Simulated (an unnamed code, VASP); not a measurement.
# Cross-check of K4NCl4 between VASP and the unnamed code, part 2 of 3

One calculation is typed for both programs; each brings its own data sets and cutoff. How far apart do they land?

VASP 6.6.1 and the unnamed code.

So far: Starting point; VASP: single point, RPBE.

**3. The unnamed code: single point, RPBE**

Level of this step: the unnamed code beside VASP: Kohn-Sham DFT, plane waves, RPBE (unnamed code).

The unnamed code runs on its default PAW (the set named soft_2) files.

The same cell, functional, mesh and smearing now go to the unnamed code, which takes its cutoff from its data sets.

input.yaml

```yaml
crystal:
  lattice:
    - [8.9267988484, 0.0, 0.0]
    - [-4.4633994242, 7.7308345772, 0.0]
    - [0.0, 0.0, 24.5665255538]
  atoms:
    - { symbol: Cl, position: [0.16666667, 0.33333333, 0.31546993] }
    - { symbol: Cl, position: [0.16666667, 0.83333333, 0.31546993] }
    - { symbol: Cl, position: [0.66666667, 0.33333333, 0.31546993] }
    - { symbol: Cl, position: [0.66666667, 0.83333333, 0.31546993] }
    - { symbol: Cl, position: [0.497906101, 0.4964070064, 0.5137063192] }
    - { symbol: Cl, position: [0.5069211426, 0.0137934747, 0.5040688052] }
    - { symbol: Cl, position: [0.998478069, 0.4963903814, 0.5136419566] }
    - { symbol: Cl, position: [0.0052841662, 0.0105862681, 0.5178648582] }
    - { symbol: K, position: [0.33333333, 0.16666667, 0.38964302] }
    - { symbol: K, position: [0.33333333, 0.66666667, 0.38964302] }
    - { symbol: K, position: [0.83333333, 0.16666667, 0.38964302] }
    - { symbol: K, position: [0.83333333, 0.66666667, 0.38964302] }
    - { symbol: K, position: [0.6657091991, 0.3313119331, 0.5719327819] }
    - { symbol: K, position: [0.6583111962, 0.8374324031, 0.565481797] }
    - { symbol: K, position: [0.1723820934, 0.3448744868, 0.5764783324] }
    - { symbol: K, position: [0.179084468, 0.8373624463, 0.5654412504] }
    - { symbol: "N", position: [0.3821623946, 0.7646111342, 0.6642975117] }
    - { symbol: "N", position: [0.4324359496, 0.8645008926, 0.6988289579] }
hamiltonian:
  xc: rpbe
  pseudopotentials: { kind: paw }
kpoints:
  mp_grid: { grid: [2, 2, 1] }
scf:
  occupations: { method: gaussian, width: 0.05 }
  n_extra_bands: 8
efield:
  axis: 3
  dipole_correction: true
  ramp_width: 0.04
output:
  forces: true
  eigenvalues: true
  write_density: true
  write_potential: true
  elf: true
  volumetric_format: npy
```

Run with:

```sh
$ dft run input.yaml --threads 8 --pin off --max-ram 18432MiB --backend cpu --events-out ev --progress --plain --runs-dir out
```

Numbers of over 12 decimals in the logs are rounded to 6 here.

The program printed:

```text
scf.n_extra_bands = 8 over 69 filled bands (N_el = 138.0): the run solves 77 bands
Engine: dft, aarch64-unknown-linux-gnu
Pseudopotentials: kind: paw
Pseudopotential: Cl, paw, valence charge 7, recommended cutoff 420 eV (normal), Cl.paw
Pseudopotential: K, paw, valence charge 9, recommended cutoff 420 eV (normal), K.paw
Pseudopotential: N, paw, valence charge 5, recommended cutoff 420 eV (normal), N.paw
Functional definition: RPBE
  parameter kappa = 0.804
  parameter beta = 0.066725
  exchange = rpbe_x(kappa = kappa, mu = beta*pi^2/3)
  correlation = pbe_c(beta = beta)
Crystal: 18 atoms, lattice volume = 1695.375 Å³
Basis set: ecut = 420 eV, 33065 PW (Γ), exchange–correlation on 120×120×360 points (8 copies of the dense FFT grid, shifted against one another)
Bands: 77, of which v1, the nominal top of the filled ones, is band 69 counted from 1 (68 counted from 0)
Symmetry: 1 space group operations
Space group: P1 (ITA 1), of the structure as read, at distance tolerance 1.2e-4 Å
k-points: 4
Non-local potential: Cl, projectors of the file, l = 0: 2, l = 1: 2, l = 2: 2
Non-local potential: K, projectors of the file, l = 0: 3, l = 1: 2, l = 2: 2
Non-local potential: N, projectors of the file, l = 0: 2, l = 1: 2, l = 2: 1
PAW form: soft (Blöchl's): semilocal exchange-correlation on the pseudo side does not see the compensation charge
PAW frozen core: Cl, regenerated for the run's functional, and the local potential with it (the file was generated under x = pbe(κ = 0.804, μ = 0.219515), c = pbe(β = 0.066725))
PAW frozen core: K, regenerated for the run's functional, and the local potential with it (the file was generated under x = pbe(κ = 0.804, μ = 0.219515), c = pbe(β = 0.066725))
PAW frozen core: N, regenerated for the run's functional, and the local potential with it (the file was generated under x = pbe(κ = 0.804, μ = 0.219515), c = pbe(β = 0.066725))
PAW one-centre angular grid: Cl, 110 points (default); XC on 64 Gauss nodes
PAW one-centre angular grid: K, 110 points (default); XC on 64 Gauss nodes
PAW one-centre angular grid: N, 110 points (default); XC on 64 Gauss nodes
Initial density: superposition of atomic densities (neutral atoms: chi_scale 0, normalization atom), corrected by the library's trained network
Initial wavefunctions: pseudopotential atomic-orbital guess
Functional: x = rpbe, c = pbe(β = 0.066725)
SCF iter   1: F=—  HF=-21798.495207 eV  |F-HF|=—  |Δ(HF+E_count)|=         —  Δρ=5.98e-3  dr2=5.92e0  ethr=1.77e-3  p=1.714 e·Å  D=1.83e-1 V/Å  ΔV_dip=-4.50 eV  dr2_dipole=3.10e0  V_vac-E_F(+/−)=3.37/7.87 eV  ⟨swp⟩=11.0  Hψ=1617  notcnv=0
efield: sawtooth ramp at fractional position 0.9871 (placed from the atoms, in the widest stretch of the axis that holds none; the zero of the levels goes with the place), width 0.0400; the density the first Hamiltonian is built on has a dipole p = 1.714 e·Å; the dipole correction subtracts the counter field D = 1.83e-1 V/Å, which shifts the + side's vacuum level by -4.50 eV against the − side's; the planar-averaged density in the ramp window peaks in size at 3.6e-6 e/Å³
preconditioner: auto → Resta (q_TF=auto, 1.796 Å⁻¹)  ε∞=1.8  [insulator: Δε(μ)=1.348 eV  Ē_g=11.077 eV  σ=0.050 eV  W_gap=1.00  n_scr=176 (ndim 8)  ℏωp=9.9 eV  f_vac=0.598  D(μ)=0.00/eV (n_scr^D=0)  ε∞_Penn≈1.8  vacuum switching on, ρ_ref=8.9e-3 e/Å³]
SCF iter   2: F=—  HF=-21852.501951 eV  |F-HF|=—  |Δ(HF+E_count)|=    5.40e1  Δρ=9.76e-2  dr2=3.20e3  ethr=1.77e-3  p=4.314 e·Å  D=4.60e-1 V/Å  ΔV_dip=-11.31 eV  dr2_dipole=2.83e3  V_vac-E_F(+/−)=-2.01/9.30 eV  ⟨swp⟩=10.2  Hψ=1158  notcnv=0  defer=6  recentre
preconditioner: auto → LDOS  [metal: Δε(μ)=0.033 eV  Ē_g=8.080 eV  σ=0.050 eV  W_gap=0.33  n_scr=176 (ndim 8)  ℏωp=8.4 eV  f_vac=0.609  D(μ)=16.49/eV (n_scr^D=64)  β→1.0]
SCF iter   3: F=—  HF=-21798.404685 eV  |F-HF|=—  |Δ(HF+E_count)|=    5.41e1  Δρ=5.47e-3  dr2=5.59e0  ethr=1.77e-3  p=1.727 e·Å  D=1.84e-1 V/Å  ΔV_dip=-4.53 eV  dr2_dipole=3.01e0  V_vac-E_F(+/−)=3.34/7.87 eV  ⟨swp⟩=4.8  Hψ=902  notcnv=0  defer=6
SCF iter   4: F=—  HF=-21798.157065 eV  |F-HF|=—  |Δ(HF+E_count)|=   2.48e-1  Δρ=5.32e-3  dr2=5.24e0  ethr=1.77e-3  p=1.752 e·Å  D=1.87e-1 V/Å  ΔV_dip=-4.59 eV  dr2_dipole=2.94e0  V_vac-E_F(+/−)=3.40/7.99 eV  ⟨swp⟩=2.0  Hψ=382  notcnv=0  defer=13
SCF iter   5: F=—  HF=-21797.823972 eV  |F-HF|=—  |Δ(HF+E_count)|=   3.33e-1  Δρ=4.75e-3  dr2=4.67e0  ethr=1.77e-3  p=1.846 e·Å  D=1.97e-1 V/Å  ΔV_dip=-4.84 eV  dr2_dipole=2.74e0  V_vac-E_F(+/−)=3.27/8.11 eV  ⟨swp⟩=2.0  Hψ=385  notcnv=0  defer=12
SCF iter   6: F=—  HF=-21797.230960 eV  |F-HF|=—  |Δ(HF+E_count)|=   5.93e-1  Δρ=2.34e-3  dr2=1.67e0  ethr=1.77e-3  p=1.986 e·Å  D=2.12e-1 V/Å  ΔV_dip=-5.21 eV  dr2_dipole=1.21e0  V_vac-E_F(+/−)=3.22/8.43 eV  ⟨swp⟩=2.0  Hψ=312  notcnv=0  defer=12
SCF iter   7: F=—  HF=-21800.492384 eV  |F-HF|=—  |Δ(HF+E_count)|=    3.26e0  Δρ=4.00e-2  dr2=1.64e2  ethr=1.21e-3  p=2.158 e·Å  D=2.30e-1 V/Å  ΔV_dip=-5.66 eV  dr2_dipole=6.74e1  V_vac-E_F(+/−)=2.89/8.56 eV  ⟨swp⟩=3.2  Hψ=391  notcnv=0  defer=8  recentre
SCF iter   8: F=—  HF=-21801.698812 eV  |F-HF|=—  |Δ(HF+E_count)|=    1.21e0  Δρ=4.29e-2  dr2=2.30e2  ethr=1.21e-3  p=2.207 e·Å  D=2.36e-1 V/Å  ΔV_dip=-5.79 eV  dr2_dipole=1.06e2  V_vac-E_F(+/−)=2.83/8.62 eV  ⟨swp⟩=3.5  Hψ=390  notcnv=0  defer=4
SCF iter   9: F=—  HF=-21801.563285 eV  |F-HF|=—  |Δ(HF+E_count)|=   1.36e-1  Δρ=4.28e-2  dr2=2.27e2  ethr=1.21e-3  p=2.228 e·Å  D=2.38e-1 V/Å  ΔV_dip=-5.84 eV  dr2_dipole=1.05e2  V_vac-E_F(+/−)=2.79/8.63 eV  ⟨swp⟩=2.0  Hψ=320  notcnv=0  defer=4
SCF iter  10: F=—  HF=-21797.199942 eV  |F-HF|=—  |Δ(HF+E_count)|=    4.36e0  Δρ=2.59e-3  dr2=1.39e0  ethr=1.21e-3  p=2.014 e·Å  D=2.15e-1 V/Å  ΔV_dip=-5.28 eV  dr2_dipole=9.92e-1  V_vac-E_F(+/−)=3.16/8.44 eV  ⟨swp⟩=2.0  Hψ=432  notcnv=0  defer=4
[...]
SCF iter  32: F=—  HF=-21797.541758 eV  |F-HF|=—  |Δ(HF+E_count)|=   8.23e-2  Δρ=5.59e-3  dr2=4.08e0  ethr=7.25e-7  p=2.308 e·Å  D=2.46e-1 V/Å  ΔV_dip=-6.05 eV  dr2_dipole=1.99e0  V_vac-E_F(+/−)=2.33/8.38 eV  ⟨swp⟩=15.5  Hψ=1645  notcnv=0
Mixer restart at iter 32: flushing history
iteration 32: the SCF's residuals had fallen too slowly under its mixing. It goes on by minimising its free energy, and can end on another state than longer mixing would; under `scf.algorithm: density_mixing` no SCF does so, but by `scf.convergence.dm_fallback`
SCF iter  33: F=—  HF=-21797.572428 eV  |F-HF|=—  |Δ(HF+E_count)|=   3.07e-2  Δρ=2.97e-2  dr2=6.60e1  ethr=7.25e-7  p=2.219 e·Å  D=2.37e-1 V/Å  ΔV_dip=-5.82 eV  dr2_dipole=2.21e1  V_vac-E_F(+/−)=2.73/8.55 eV  ⟨swp⟩=8.5  Hψ=2880  notcnv=0
SCF iter  34: F=—  HF=-21797.193118 eV  |F-HF|=—  |Δ(HF+E_count)|=   3.79e-1  Δρ=6.33e-3  dr2=3.36e0  ethr=7.25e-7  p=2.444 e·Å  D=2.61e-1 V/Å  ΔV_dip=-6.41 eV  dr2_dipole=1.16e0  V_vac-E_F(+/−)=2.08/8.49 eV  ⟨swp⟩=8.0  Hψ=1878  notcnv=0
SCF iter  35: F=—  HF=-21797.162693 eV  |F-HF|=—  |Δ(HF+E_count)|=   3.04e-2  Δρ=2.56e-4  dr2=3.29e-3  ethr=7.25e-7  p=2.418 e·Å  D=2.58e-1 V/Å  ΔV_dip=-6.34 eV  dr2_dipole=8.17e-5  V_vac-E_F(+/−)=2.13/8.47 eV  ⟨swp⟩=7.8  Hψ=1395  notcnv=0
SCF iter  36: F=—  HF=-21797.162602 eV  |F-HF|=—  |Δ(HF+E_count)|=   9.09e-5  Δρ=1.52e-5  dr2=5.63e-6  ethr=7.25e-7  p=2.417 e·Å  D=2.58e-1 V/Å  ΔV_dip=-6.34 eV  dr2_dipole=2.12e-7  V_vac-E_F(+/−)=2.14/8.47 eV  ⟨swp⟩=5.8  Hψ=1005  notcnv=0
SCF iter  37: F=—  HF=-21797.162601 eV  |F-HF|=—  |Δ(HF+E_count)|=   9.36e-7  Δρ=3.29e-6  dr2=3.73e-7  ethr=4.08e-9  p=2.416 e·Å  D=2.58e-1 V/Å  ΔV_dip=-6.34 eV  dr2_dipole=1.85e-8  V_vac-E_F(+/−)=2.14/8.47 eV  ⟨swp⟩=3.0  Hψ=950  notcnv=0
SCF iter  38: F=—  HF=-21797.162601 eV  |F-HF|=—  |Δ(HF+E_count)|=   8.66e-8  Δρ=1.70e-6  dr2=1.07e-7  ethr=2.70e-10  p=2.416 e·Å  D=2.58e-1 V/Å  ΔV_dip=-6.34 eV  dr2_dipole=5.59e-9  V_vac-E_F(+/−)=2.14/8.47 eV  ⟨swp⟩=1.5  Hψ=845  notcnv=0
SCF iter  39: F=-21797.162601 eV  HF=-21797.162601 eV  |F-HF|=1.04e-8  |Δ(HF+E_count)|=   1.99e-8  Δρ=5.02e-7  dr2=1.07e-8  ethr=7.25e-11  p=2.416 e·Å  D=2.58e-1 V/Å  ΔV_dip=-6.34 eV  dr2_dipole=1.18e-9  V_vac-E_F(+/−)=2.14/8.47 eV  ⟨swp⟩=7.5  Hψ=2233  notcnv=0
SCF iter  40: F=-21797.162601 eV  HF=-21797.162601 eV  |F-HF|=1.04e-8  |Δ(HF+E_count)|=  1.46e-11  Δρ=5.02e-7  dr2=1.07e-8  ethr=7.73e-12  p=2.416 e·Å  D=2.58e-1 V/Å  ΔV_dip=-6.34 eV  dr2_dipole=1.18e-9  V_vac-E_F(+/−)=2.14/8.47 eV  ⟨swp⟩=7.0  Hψ=2197  notcnv=0
SCF 1 converged in 40 iterations: F = -21797.162601 eV  dr2 = 1.07e-8
  greatest PAW one-centre occupation: 0.988 electrons in one spin orbital (limit 2), on the K atom at site 12 (counted from 0), in its partial waves of l = 0
WARN: The output density's exchange-correlation potential varies sharply where the density is thin. Do not read a vacuum level from v_tot or v_xc, or from such a field of the output density. On a cell that repeats whose density bears no net charge and no dipole along the vacuum's axis use v_es (v_loc + v_h of the components); under efield.dipole_correction with no amplitude use v_es + v_field, which holds any externa [...]
SCF converged after 40 iterations
Free energy (F): -21797.162601 eV
Harris-Foulkes:  -21797.162601 eV  (|F-HF|=1.04e-8)
Internal energy: -21797.122150 eV  (E = F + TS)
E sigma→0 (E₀):  -21797.142376 eV
Entropy (-TS):   -0.040451 eV (-2.247 meV/atom)
Fermi energy:    -2.053178 eV
Dipole field:    D = 0.257881 V/Å  (p = 2.416150 e·Å, saw-weighted, corrected)
Work function:   Φ+ = 2.1380 eV   Φ− = 8.4732 eV
Levels:          The Fermi level and band energies are counted from a zero that moves with the ramp; work functions are not
--- Per-component energies (eV) ---
  E_band       = -1896.036079
  E_kinetic    = 3572.113197
  E_local      = -46436.618535  (includes V_loc(G=0)·N_el)
  E_nonlocal   = 410.324761
  E_hartree    = 21601.714843
  E_xc         = -2066.404826
  E_vxc        = -2447.272279  (∫ρ·V_xc dr)
  E_paw        = -11839.374054  (= ΣΔE_a)
  E_vpaw       = -233.175108  (= ΣTr[D̂ρ^β])
  E_aug_tail   = 0.000847  (compensation charges beyond the density's cutoff)
  E_efield     = 0.311540  (sawtooth field / dipole correction)
  E_vefield    = 35.160953  (∫n·V_field dr)
  E_ewald      = 12961.576511
  E_core_change = -0.766435  (= ΣΔE_core)
  E_smearing   = -0.040451  (= −TS)
  E_closure    = -0.000000  (closes the sum)
  Σ components = -21797.162601   (vs F -21797.162601, Δ=0.00e0)
--- Forces (eV/Å), atoms counted from 1 ---
  atom   1  Cl     0.00005904     0.00269342     0.91357896
  atom   2  Cl    -0.00977418    -0.00751649     0.92943109
  atom   3  Cl    -0.00005992     0.01438992     0.90346137
  atom   4  Cl     0.00977518    -0.00758577     0.92939819
  atom   5  Cl    -0.00488686     0.01122535     0.04639763
  atom   6  Cl    -0.00019799    -0.02333824     0.05187979
  atom   7  Cl     0.00517266     0.01115404     0.04582594
  atom   8  Cl     0.00000867     0.00407767     0.07488696
  atom   9  K      0.01954658     0.01039102    -0.85930951
  atom  10  K     -0.00004927     0.00166769    -0.88986388
  atom  11  K     -0.01954474     0.01045095    -0.85916422
  atom  12  K      0.00005917    -0.02099238    -0.89929837
  atom  13  K     -0.00036461     0.00317889    -0.11929268
  atom  14  K     -0.00056327    -0.00000125    -0.05613540
  atom  15  K      0.00005894     0.00849904    -0.07298549
  atom  16  K      0.00073857     0.00028903    -0.05614364
  atom  17  N      0.00384370     0.98796291     1.07862157
  atom  18  N     -0.00382176    -1.00654805    -1.16130128
  max |Σ_I F_I| component: 1.30e-5 eV/Å
--- Band table (eV) ---
  k-point 0: bands = [... 65 lower, -2.1584, -2.1580, -2.1576, -2.0515, -2.0514, -1.9799, -1.8302, -0.3866, ... 4 higher]
  k-point 1: bands = [... 65 lower, -2.2796, -2.2773, -2.1061, -2.1044, -1.9626, -1.9352, -1.7409, -1.3314, ... 4 higher]
  k-point 2: bands = [... 65 lower, -2.2787, -2.2784, -2.1054, -2.1051, -2.0256, -1.9524, -1.6683, -1.3097, ... 4 higher]
  k-point 3: bands = [... 65 lower, -2.2787, -2.2784, -2.1054, -2.1051, -2.0258, -1.9529, -1.6674, -1.3100, ... 4 higher]
```

The job ended after 98 s (8 threads of Arm Neoverse V2, shared host; peak memory 3.4 GiB).

Reading the cycles: dr2 is the Hartree energy of the density residual (eV), the measure of convergence; HF is the Harris–Foulkes estimate of the energy, which meets the free energy F at convergence.

**4. Comparison**

Known differences besides the PAW data sets themselves: the data sets hold 138 valence electrons in the unnamed code (default PAW (the set named soft_2) files) and 122 in VASP; the cutoff is 420 eV in the unnamed code and 400 eV in VASP (PREC = Normal, projectors in real space); the unnamed code makes its cores anew for this functional, VASP keeps those of its PBE data sets; VASP leaves aspherical gradient terms in its spheres out (LASPH is not set), the unnamed code keeps them. Total energies have different zeros and are not compared.

Both answers:

| quantity | unnamed code | VASP | difference |
| --- | --- | --- | --- |
| work function, lower of the two faces (eV) | 2.14 | 2.13 | 0.00 |
| work function, higher of the two faces (eV) | 8.47 | 8.47 | +0.01 |

Forces on 10 of the 18 atoms, picked by the larger force of the two programs (eV/Å; atoms numbered as in POSCAR):

| atom | unnamed code x, y, z | VASP x, y, z |
| --- | --- | --- |
| Cl1 | 0.000, 0.003, 0.914 | 0.000, 0.003, 0.880 |
| Cl2 | -0.010, -0.008, 0.929 | -0.010, -0.008, 0.896 |
| Cl3 | 0.000, 0.014, 0.903 | 0.000, 0.014, 0.870 |
| Cl4 | 0.010, -0.008, 0.929 | 0.010, -0.008, 0.896 |
| K9 | 0.020, 0.010, -0.859 | 0.019, 0.011, -0.832 |
| K10 | 0.000, 0.002, -0.890 | 0.000, 0.001, -0.863 |
| K11 | -0.020, 0.010, -0.859 | -0.019, 0.011, -0.832 |
| K12 | 0.000, -0.021, -0.899 | 0.000, -0.021, -0.871 |
| N17 | 0.004, 0.988, 1.079 | 0.000, -0.027, -0.016 |
| N18 | -0.004, -1.007, -1.161 | 0.000, 0.007, -0.045 |

The forces differ by 290 meV/Å r.m.s., which is 86.8 % of the r.m.s. force of 0.33 eV/Å (both taken over all components).

**5. What moves the difference**

The difference is large enough to ask for its cause, so further runs change the set-up of one program at a time, as the table lists.

```
                                        run  r.m.s. force difference (% of the r.m.s. force)
                                   as above                                               87
         cores kept as stored, as VASP does                                               87
   unnamed's larger PAW set (cutoff 900 eV)                                               93
norm-conserving potentials (cutoff 1240 eV)                                              109
```

Wall times of the further runs, in the table's order: the unnamed code 59 s, the unnamed code 35 s and the unnamed code 64 s, on 8 threads of Arm Neoverse V2, shared host.

**6. The unnamed code: single point, PBE**

A single point gives forces, pressure and levels at one fixed geometry, so differences don't come from the geometry; what else differs is listed under the comparison.

Edit input.yaml of step 3 so:

```diff
@@ -25,3 +25,3 @@
 hamiltonian:
-  xc: rpbe
+  xc: pbe
   pseudopotentials: { kind: paw }
@@ -39,5 +39 @@
   eigenvalues: true
-  write_density: true
-  write_potential: true
-  elf: true
-  volumetric_format: npy
```

The program printed:

```text
[...]
Crystal: 18 atoms, lattice volume = 1695.375 Å³
Basis set: ecut = 420 eV, 33065 PW (Γ), exchange–correlation on 120×120×360 points (8 copies of the dense FFT grid, shifted against one another)
Bands: 77, of which v1, the nominal top of the filled ones, is band 69 counted from 1 (68 counted from 0)
Symmetry: 1 space group operations
[...]
k-point 1: bands = [... 65 lower, -2.3854, -2.3829, -2.2046, -2.2029, -2.0621, -2.0352, -1.8163, -1.4044, ... 4 higher]
  k-point 2: bands = [... 65 lower, -2.3843, -2.3840, -2.2039, -2.2035, -2.1216, -2.0522, -1.7349, -1.4004, ... 4 higher]
  k-point 3: bands = [... 65 lower, -2.3843, -2.3840, -2.2039, -2.2035, -2.1217, -2.0527, -1.7339, -1.4007, ... 4 higher]
[key lines of the parts left out:]
SCF converged after 47 iterations
Free energy (F): -21728.680643 eV
Fermi energy:    -2.150390 eV
Dipole field:    D = 0.257425 V/Å  (p = 2.411872 e·Å, saw-weighted, corrected)
Work function:   Φ+ = 2.2013 eV   Φ− = 8.5254 eV
```

It took 14 s on 8 threads; peak memory 3.1 GiB.

(Part 2 of 3 ends here.)

[Lines on the potential files, build, host, timing and source positions are cut from VASP's logs without a mark.]

[Logs are printed without paths, hosts, clocks, repeated set-up lines and the standing remarks that a program may print on its own settings, such as how far it seeks lower states.]

[Hosts, paths, dates, database ids (printed as entryN), source tags and the programs' standing remarks are cut or masked in the printed files.]
